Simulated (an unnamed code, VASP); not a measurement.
# Cross-check of LuPO4 (I4_1/amd) between VASP and the unnamed code, part 2 of 2

One calculation is typed for both programs; each brings its own data sets. How far apart do they land? The cell is taken from a series of runs on this material, whose earlier steps may have relaxed, scaled, displaced or heated it; both programs get it as it stands.

VASP 6.6.1 and the unnamed code.

So far. Step 2 (VASP: relaxation of cell and atoms, PBEsol): The data set Lu_3 holds the 4f electrons frozen in the core, so no f bands or f moments appear.

### Step 3. The unnamed code: relaxation of cell and atoms, PBEsol

Level of this step: the unnamed code beside VASP: Kohn-Sham DFT, plane waves, PBEsol (unnamed code).

The unnamed code runs on its PAW soft_1 files.

The same cell, functional, mesh and smearing now go to the unnamed code.

Contents of input.yaml:

```yaml
crystal:
  lattice:
    - [-3.3671129, 3.3671129, 2.9568803]
    - [3.3671129, -3.3671129, 2.9568803]
    - [3.3671129, 3.3671129, -2.9568803]
  atoms:
    - { symbol: Lu, position: [0.0, 0.0, 0.0] }
    - { symbol: Lu, position: [0.75, 0.25, 0.5] }
    - { symbol: P, position: [0.25, 0.75, 0.5] }
    - { symbol: P, position: [0.5, 0.5, 0.0] }
    - { symbol: O, position: [0.51440743, 0.33691412, 0.1774933] }
    - { symbol: O, position: [0.08691412, 0.40942082, 0.32250669] }
    - { symbol: O, position: [0.08691412, 0.76440743, 0.6774933] }
    - { symbol: O, position: [0.15942082, 0.33691412, 0.8225067] }
    - { symbol: O, position: [0.66308588, 0.84057918, 0.1774933] }
    - { symbol: O, position: [0.23559257, 0.91308588, 0.32250669] }
    - { symbol: O, position: [0.59057918, 0.91308588, 0.6774933] }
    - { symbol: O, position: [0.66308588, 0.48559257, 0.8225067] }
basis:
  ecutwfc: 420
  xc_grid: 2
hamiltonian:
  xc: pbesol
  pseudopotentials: { kind: paw, paw: { folder: soft_1 }, xc_functional: pbe }
kpoints:
  mp_grid: { grid: [6, 6, 6] }
scf:
  occupations: { method: fermi_dirac, width: 0.01 }
  max_iter: 150
output:
  forces: true
  stress: true
relax:
  f_tol: 0.01
  max_steps: 60
  cell: {}
checkpoint:
  write: "../pbesol.run"
  compress: false
  write_wavefunctions: false
  write_every: 100000
```

Started as:

```console
> dft run input.yaml --threads 4 --pin off --max-ram 7536MiB --backend cpu --events-out ev --progress --plain --runs-dir out
```

Numbers of over 12 decimals in the logs are rounded to 6 here.

What it wrote:

```text
Engine: dft, aarch64-unknown-linux-gnu
Pseudopotentials: kind: paw
Pseudopotential: Lu, paw, valence charge 25, recommended cutoff 420 eV (normal), soft_1/Lu.paw
Pseudopotential: P, paw, valence charge 5, recommended cutoff 420 eV (normal), soft_1/P.paw
Pseudopotential: O, paw, valence charge 6, recommended cutoff 420 eV (normal), soft_1/O.paw
Functional definition: PBEsol
  exchange = pbesol_x
  correlation = pbesol_c
Crystal: 12 atoms, lattice volume = 134.094 Å³
Basis set: ecut = 420 eV, 2609 PW (Γ), exchange–correlation on 80×80×80 points (8 copies of the dense FFT grid, shifted against one another)
Bands: 66, of which v1, the nominal top of the filled ones, is band 54 counted from 1 (53 counted from 0)
Symmetry: 16 space group operations
Space group: I41/amd (ITA 141), of the structure as read, at distance tolerance 5.1e-5 Å
k-points: 30 of 216
Non-local potential: Lu, projectors of the file, l = 0: 3, l = 1: 2, l = 2: 2, l = 3: 3
Non-local potential: P, projectors of the file, l = 0: 2, l = 1: 2, l = 2: 1
Non-local potential: O, projectors of the file, l = 0: 2, l = 1: 2, l = 2: 1
PAW form: soft (Blöchl's): semilocal exchange-correlation on the pseudo side does not see the compensation charge
PAW frozen core: Lu, regenerated for the run's functional, and the local potential with it (the file was generated under x = pbe(κ = 0.804, μ = 0.219515), c = pbe(β = 0.066725))
PAW frozen core: P, regenerated for the run's functional, and the local potential with it (the file was generated under x = pbe(κ = 0.804, μ = 0.219515), c = pbe(β = 0.066725))
PAW frozen core: O, regenerated for the run's functional, and the local potential with it (the file was generated under x = pbe(κ = 0.804, μ = 0.219515), c = pbe(β = 0.066725))
PAW one-centre angular grid: Lu, 590 points (default); XC on 64 Gauss nodes
PAW one-centre angular grid: P, 110 points (default); XC on 64 Gauss nodes
PAW one-centre angular grid: O, 110 points (default); XC on 64 Gauss nodes
Initial density: superposition of atomic densities (chi_scale 0.1, normalization cell, long waves kept (reshape's long-wave potential 0.02 eV rms))
Initial wavefunctions: pseudopotential atomic-orbital guess
Functional: x = pbesol(κ = 0.804, μ = 0.123457), c = pbesol(β = 0.046)
SCF iter   1: F=—  HF=-35219.326406 eV  |F-HF|=—  |Δ(HF+E_count)|=         —  Δρ=1.23e-1  dr2=3.54e1  ethr=3.10e-3  ⟨swp⟩=7.0  Hψ=9800  notcnv=0  defer=13
preconditioner: auto → Resta (q_TF=auto, 2.632 Å⁻¹)  ε∞=4.8  [insulator: Δε(μ)=3.934 eV  Ē_g=16.721 eV  σ=0.010 eV  W_gap=1.00  n_scr=42 (ndim 8)  ℏωp=32.7 eV  f_vac=0.000  D(μ)=0.00/eV (n_scr^D=0)  ε∞_Penn≈4.8]
SCF iter   2: F=—  HF=-35210.370621 eV  |F-HF|=—  |Δ(HF+E_count)|=    8.96e0  Δρ=5.08e-2  dr2=6.00e0  ethr=3.10e-3  ⟨swp⟩=5.0  Hψ=5668  notcnv=0  defer=135
SCF iter   3: F=—  HF=-35208.759200 eV  |F-HF|=—  |Δ(HF+E_count)|=    1.61e0  Δρ=3.36e-2  dr2=1.83e0  ethr=3.10e-3  ⟨swp⟩=4.2  Hψ=5484  notcnv=0  defer=142
SCF iter   4: F=—  HF=-35207.336184 eV  |F-HF|=—  |Δ(HF+E_count)|=    1.42e0  Δρ=1.31e-2  dr2=2.12e-1  ethr=1.69e-3  ⟨swp⟩=5.0  Hψ=5363  notcnv=0  defer=135
SCF iter   5: F=—  HF=-35207.452460 eV  |F-HF|=—  |Δ(HF+E_count)|=   1.16e-1  Δρ=9.30e-3  dr2=9.44e-2  ethr=1.96e-4  ⟨swp⟩=5.6  Hψ=6184  notcnv=0  defer=129
SCF iter   6: F=—  HF=-35207.424048 eV  |F-HF|=—  |Δ(HF+E_count)|=   2.84e-2  Δρ=2.00e-3  dr2=4.49e-3  ethr=8.74e-5  ⟨swp⟩=3.5  Hψ=3965  notcnv=0  defer=128
SCF iter   7: F=—  HF=-35207.425038 eV  |F-HF|=—  |Δ(HF+E_count)|=   9.90e-4  Δρ=7.50e-4  dr2=7.15e-4  ethr=4.16e-6  ⟨swp⟩=4.6  Hψ=4957  notcnv=0  defer=128
SCF iter   8: F=—  HF=-35207.425952 eV  |F-HF|=—  |Δ(HF+E_count)|=   9.14e-4  Δρ=2.78e-4  dr2=1.05e-4  ethr=6.62e-7  ⟨swp⟩=2.7  Hψ=3788  notcnv=0  defer=128
SCF iter   9: F=—  HF=-35207.425957 eV  |F-HF|=—  |Δ(HF+E_count)|=   5.38e-6  Δρ=3.81e-5  dr2=2.33e-6  ethr=9.76e-8  ⟨swp⟩=3.0  Hψ=4027  notcnv=0  defer=128
SCF iter  10: F=—  HF=-35207.425956 eV  |F-HF|=—  |Δ(HF+E_count)|=   1.33e-6  Δρ=1.19e-5  dr2=1.85e-7  ethr=2.16e-9  ⟨swp⟩=3.0  Hψ=4897  notcnv=0  defer=128
SCF iter  11: F=-35207.425956 eV  HF=-35207.425956 eV  |F-HF|=5.76e-9  |Δ(HF+E_count)|=   1.48e-7  Δρ=3.04e-6  dr2=1.28e-8  ethr=9.26e-11  ⟨swp⟩=6.0  Hψ=9922  notcnv=0
SCF 1 converged in 11 iterations: F = -35207.425956 eV  dr2 = 1.28e-8
  greatest PAW one-centre occupation: 0.998 electrons in one spin orbital (limit 2), on the Lu atom at site 1 (counted from 0), in its partial waves of l = 0
relax step   1: F+E_penalty+E_count = -35207.42595592 eV  Δ(F+E_penalty+E_count) = +0.000e0 eV  max|allowed force component| = 3.464e-1 eV/Å  Δτ_max = 0.0000 Å  P = +4.728 GPa  Ω = 134.094 Å³  (11 SCF iters, dr2 threshold 1.00e-7 eV, accepted)
[...]
relax step   6: F+E_penalty+E_count = -35207.46998672 eV  Δ(F+E_penalty+E_count) = -9.802e-3 eV  max|allowed force component| = 8.522e-4 eV/Å  Δτ_max = 0.0000 Å  P = +0.125 GPa  Ω = 136.942 Å³  stress off target by 1.48e-1 GPa  SCF on the basis re-selected at this cell (its energy is not comparable with the rows above)  (6 SCF iters)
[...]
relax step   7: F+E_penalty+E_count = -35207.46969588 eV  Δ(F+E_penalty+E_count) = +2.908e-4 eV  max|allowed force component| = 7.857e-5 eV/Å  Δτ_max = 0.0004 Å  P = +0.003 GPa  Ω = 137.059 Å³  energy of the carried Pulay correction = -3.489e-4 eV  (6 SCF iters, dr2 threshold 5.46e-8 eV, accepted)
[...]
relax step   8: F+E_penalty+E_count = -35207.47003733 eV  Δ(F+E_penalty+E_count) = -3.415e-4 eV  max|allowed force component| = 5.287e-5 eV/Å  Δτ_max = 0.0000 Å  P = +0.005 GPa  Ω = 137.059 Å³  stress off target by 7.01e-3 GPa  SCF on the basis re-selected at this cell (its energy is not comparable with the rows above)  (6 SCF iters)
basis re-selected at this cell: Δ(F+E_penalty+E_count) = -3.415e-4 eV, ΔP = +0.002 GPa vs the last step (what re-selecting the basis moved, of the pressure what is left beyond the Pulay correction that the steps carried, after the strain that the cell walked since its last selection, with what the two solves' SCF thresholds leave and, on support functions, any second-order correction that the steps lacked; it is no m [...]
SCF converged after 6 iterations
Free energy (F): -35207.470037 eV
Harris-Foulkes:  -35207.470037 eV  (|F-HF|=0.00e0)
Internal energy: -35207.470037 eV  (E = F + TS)
E sigma→0 (E₀):  -35207.470037 eV
Fermi energy:    11.380458 eV
--- Per-component energies (eV) ---
  E_band       = -81.168404
  E_kinetic    = 2358.548167
  E_local      = -17811.185953  (includes V_loc(G=0)·N_el)
  E_nonlocal   = 1853.870168
  E_hartree    = 7348.716025
  E_xc         = -1132.155947
  E_vxc        = -1364.618949  (∫ρ·V_xc dr)
  E_paw        = -16946.911965  (= ΣΔE_a)
  E_vpaw       = 184.779853  (= ΣTr[D̂ρ^β])
  E_aug_tail   = 0.006279  (compensation charges beyond the density's cutoff)
  E_ewald      = -10881.115076
  E_core_change = 2.758265  (= ΣΔE_core)
  E_smearing   = -0.000000  (= −TS)
  E_closure    = -0.000000  (closes the sum)
  Σ components = -35207.470037   (vs F -35207.470037, Δ=0.00e0)
--- Forces (eV/Å), atoms counted from 1 ---
  atom   1  Lu    -0.00000000     0.00000000     0.00000000
  atom   2  Lu     0.00000000     0.00000000     0.00000000
  atom   3  P      0.00000000    -0.00000000     0.00000000
  atom   4  P     -0.00000000    -0.00000000     0.00000000
  atom   5  O     -0.00000000    -0.00005287    -0.00004755
  atom   6  O      0.00005287     0.00000000    -0.00004755
  atom   7  O     -0.00005287    -0.00000000    -0.00004755
  atom   8  O      0.00000000     0.00005287    -0.00004755
  atom   9  O     -0.00005287    -0.00000000     0.00004755
  atom  10  O     -0.00000000     0.00005287     0.00004755
  atom  11  O      0.00000000    -0.00005287     0.00004755
  atom  12  O      0.00005287     0.00000000     0.00004755
  max |Σ_I F_I| component: 5.42e-18 eV/Å
--- Stress (GPa, compression-positive) ---
        0.007010      -0.000000      -0.000000
       -0.000000       0.007010       0.000000
        0.000000      -0.000000       0.000984
  P = ⅓ Tr σ = 0.0050 GPa (0.050 kbar)
--- Relaxed structure (6 steps of the walk, 6 accepted, 2 SCFs on fresh bases) ---
  F+E_penalty+E_count = -35207.47003733 eV   max|allowed force component| = 5.287e-5 eV/Å   (the final SCF, on the basis selected at the relaxed cell)
  cell:  # Å, volume = 137.0593 Å³
    - [-3.396724, 3.396724, 2.969804]
    - [3.396724, -3.396724, 2.969804]
    - [3.396724, 3.396724, -2.969804]
  atoms:
    - { symbol: Lu, position: [0, 0, 3.876374998406318e-17] }
    - { symbol: Lu, position: [0.750000, 0.250000, 0.500000] }
    - { symbol: P, position: [0.250000, 0.750000, 0.500000] }
    - { symbol: P, position: [0.500000, 0.500000, 3.876374998406318e-17] }
    - { symbol: O, position: [0.513508, 0.336264, 0.177244] }
    - { symbol: O, position: [0.086264, 0.409020, 0.322756] }
    - { symbol: O, position: [0.086264, 0.763508, 0.677244] }
    - { symbol: O, position: [0.159020, 0.336264, 0.822756] }
    - { symbol: O, position: [0.663736, 0.840980, 0.177244] }
    - { symbol: O, position: [0.236492, 0.913736, 0.322756] }
    - { symbol: O, position: [0.590980, 0.913736, 0.677244] }
    - { symbol: O, position: [0.663736, 0.486492, 0.822756] }
```

It took 35 s on 4 threads of Arm Neoverse V2, shared host; peak memory 0.65 GiB.

### Step 4. Differences

Known differences besides the potentials themselves: the data sets hold 108 valence electrons in the unnamed code (on its PAW soft_1 files) and 76 in VASP; the cutoff is 420 eV in the unnamed code and 600 eV in VASP; the unnamed code makes its cores anew for this functional, VASP keeps those of its PBE data sets; the unnamed code adds a Pulay correction to the stress that steers its cell, VASP none. Total energies have different zeros and are not compared.

Both answers:

```
                                         quantity  unnamed   VASP  difference
                                      volume (Å³)  137.06  134.02     +2.27 %
edge a after relaxation, in the typed setting (Å)   5.648   5.605     +0.76 %
```

### Step 5. Results

```yaml
difference_in_volume_relaxation_of_cell_and_atoms_pbesol: 2.3 %
```

**Reading.** The difference in volume is 2.3 % (relaxation of cell and atoms, PBEsol), beyond the 1.2 % picked in this series as the mark of a large difference, as far as the stopping tolerances let one tell. The data sets hold unlike numbers of valence electrons (108 in the unnamed code and 76 in VASP), so part of the differences may come from the potentials. What causes the difference of the relaxation of cell and atoms, PBEsol pair stays open here. How closely two codes agree says nothing of how well the functional describes the real material.

[Lines on the potential files, build, host, timing and source positions are cut from VASP's logs without a mark.]

[Logs are printed without paths, hosts, clocks, repeated set-up lines and the standing remarks that a program may print on its own settings, such as how far it seeks lower states.]

[Hosts, paths, dates, database ids (printed as entryN), source tags and the programs' standing remarks are cut or masked in the printed files.]

[VASP runs that did not converge can be left out without a line of their own.]
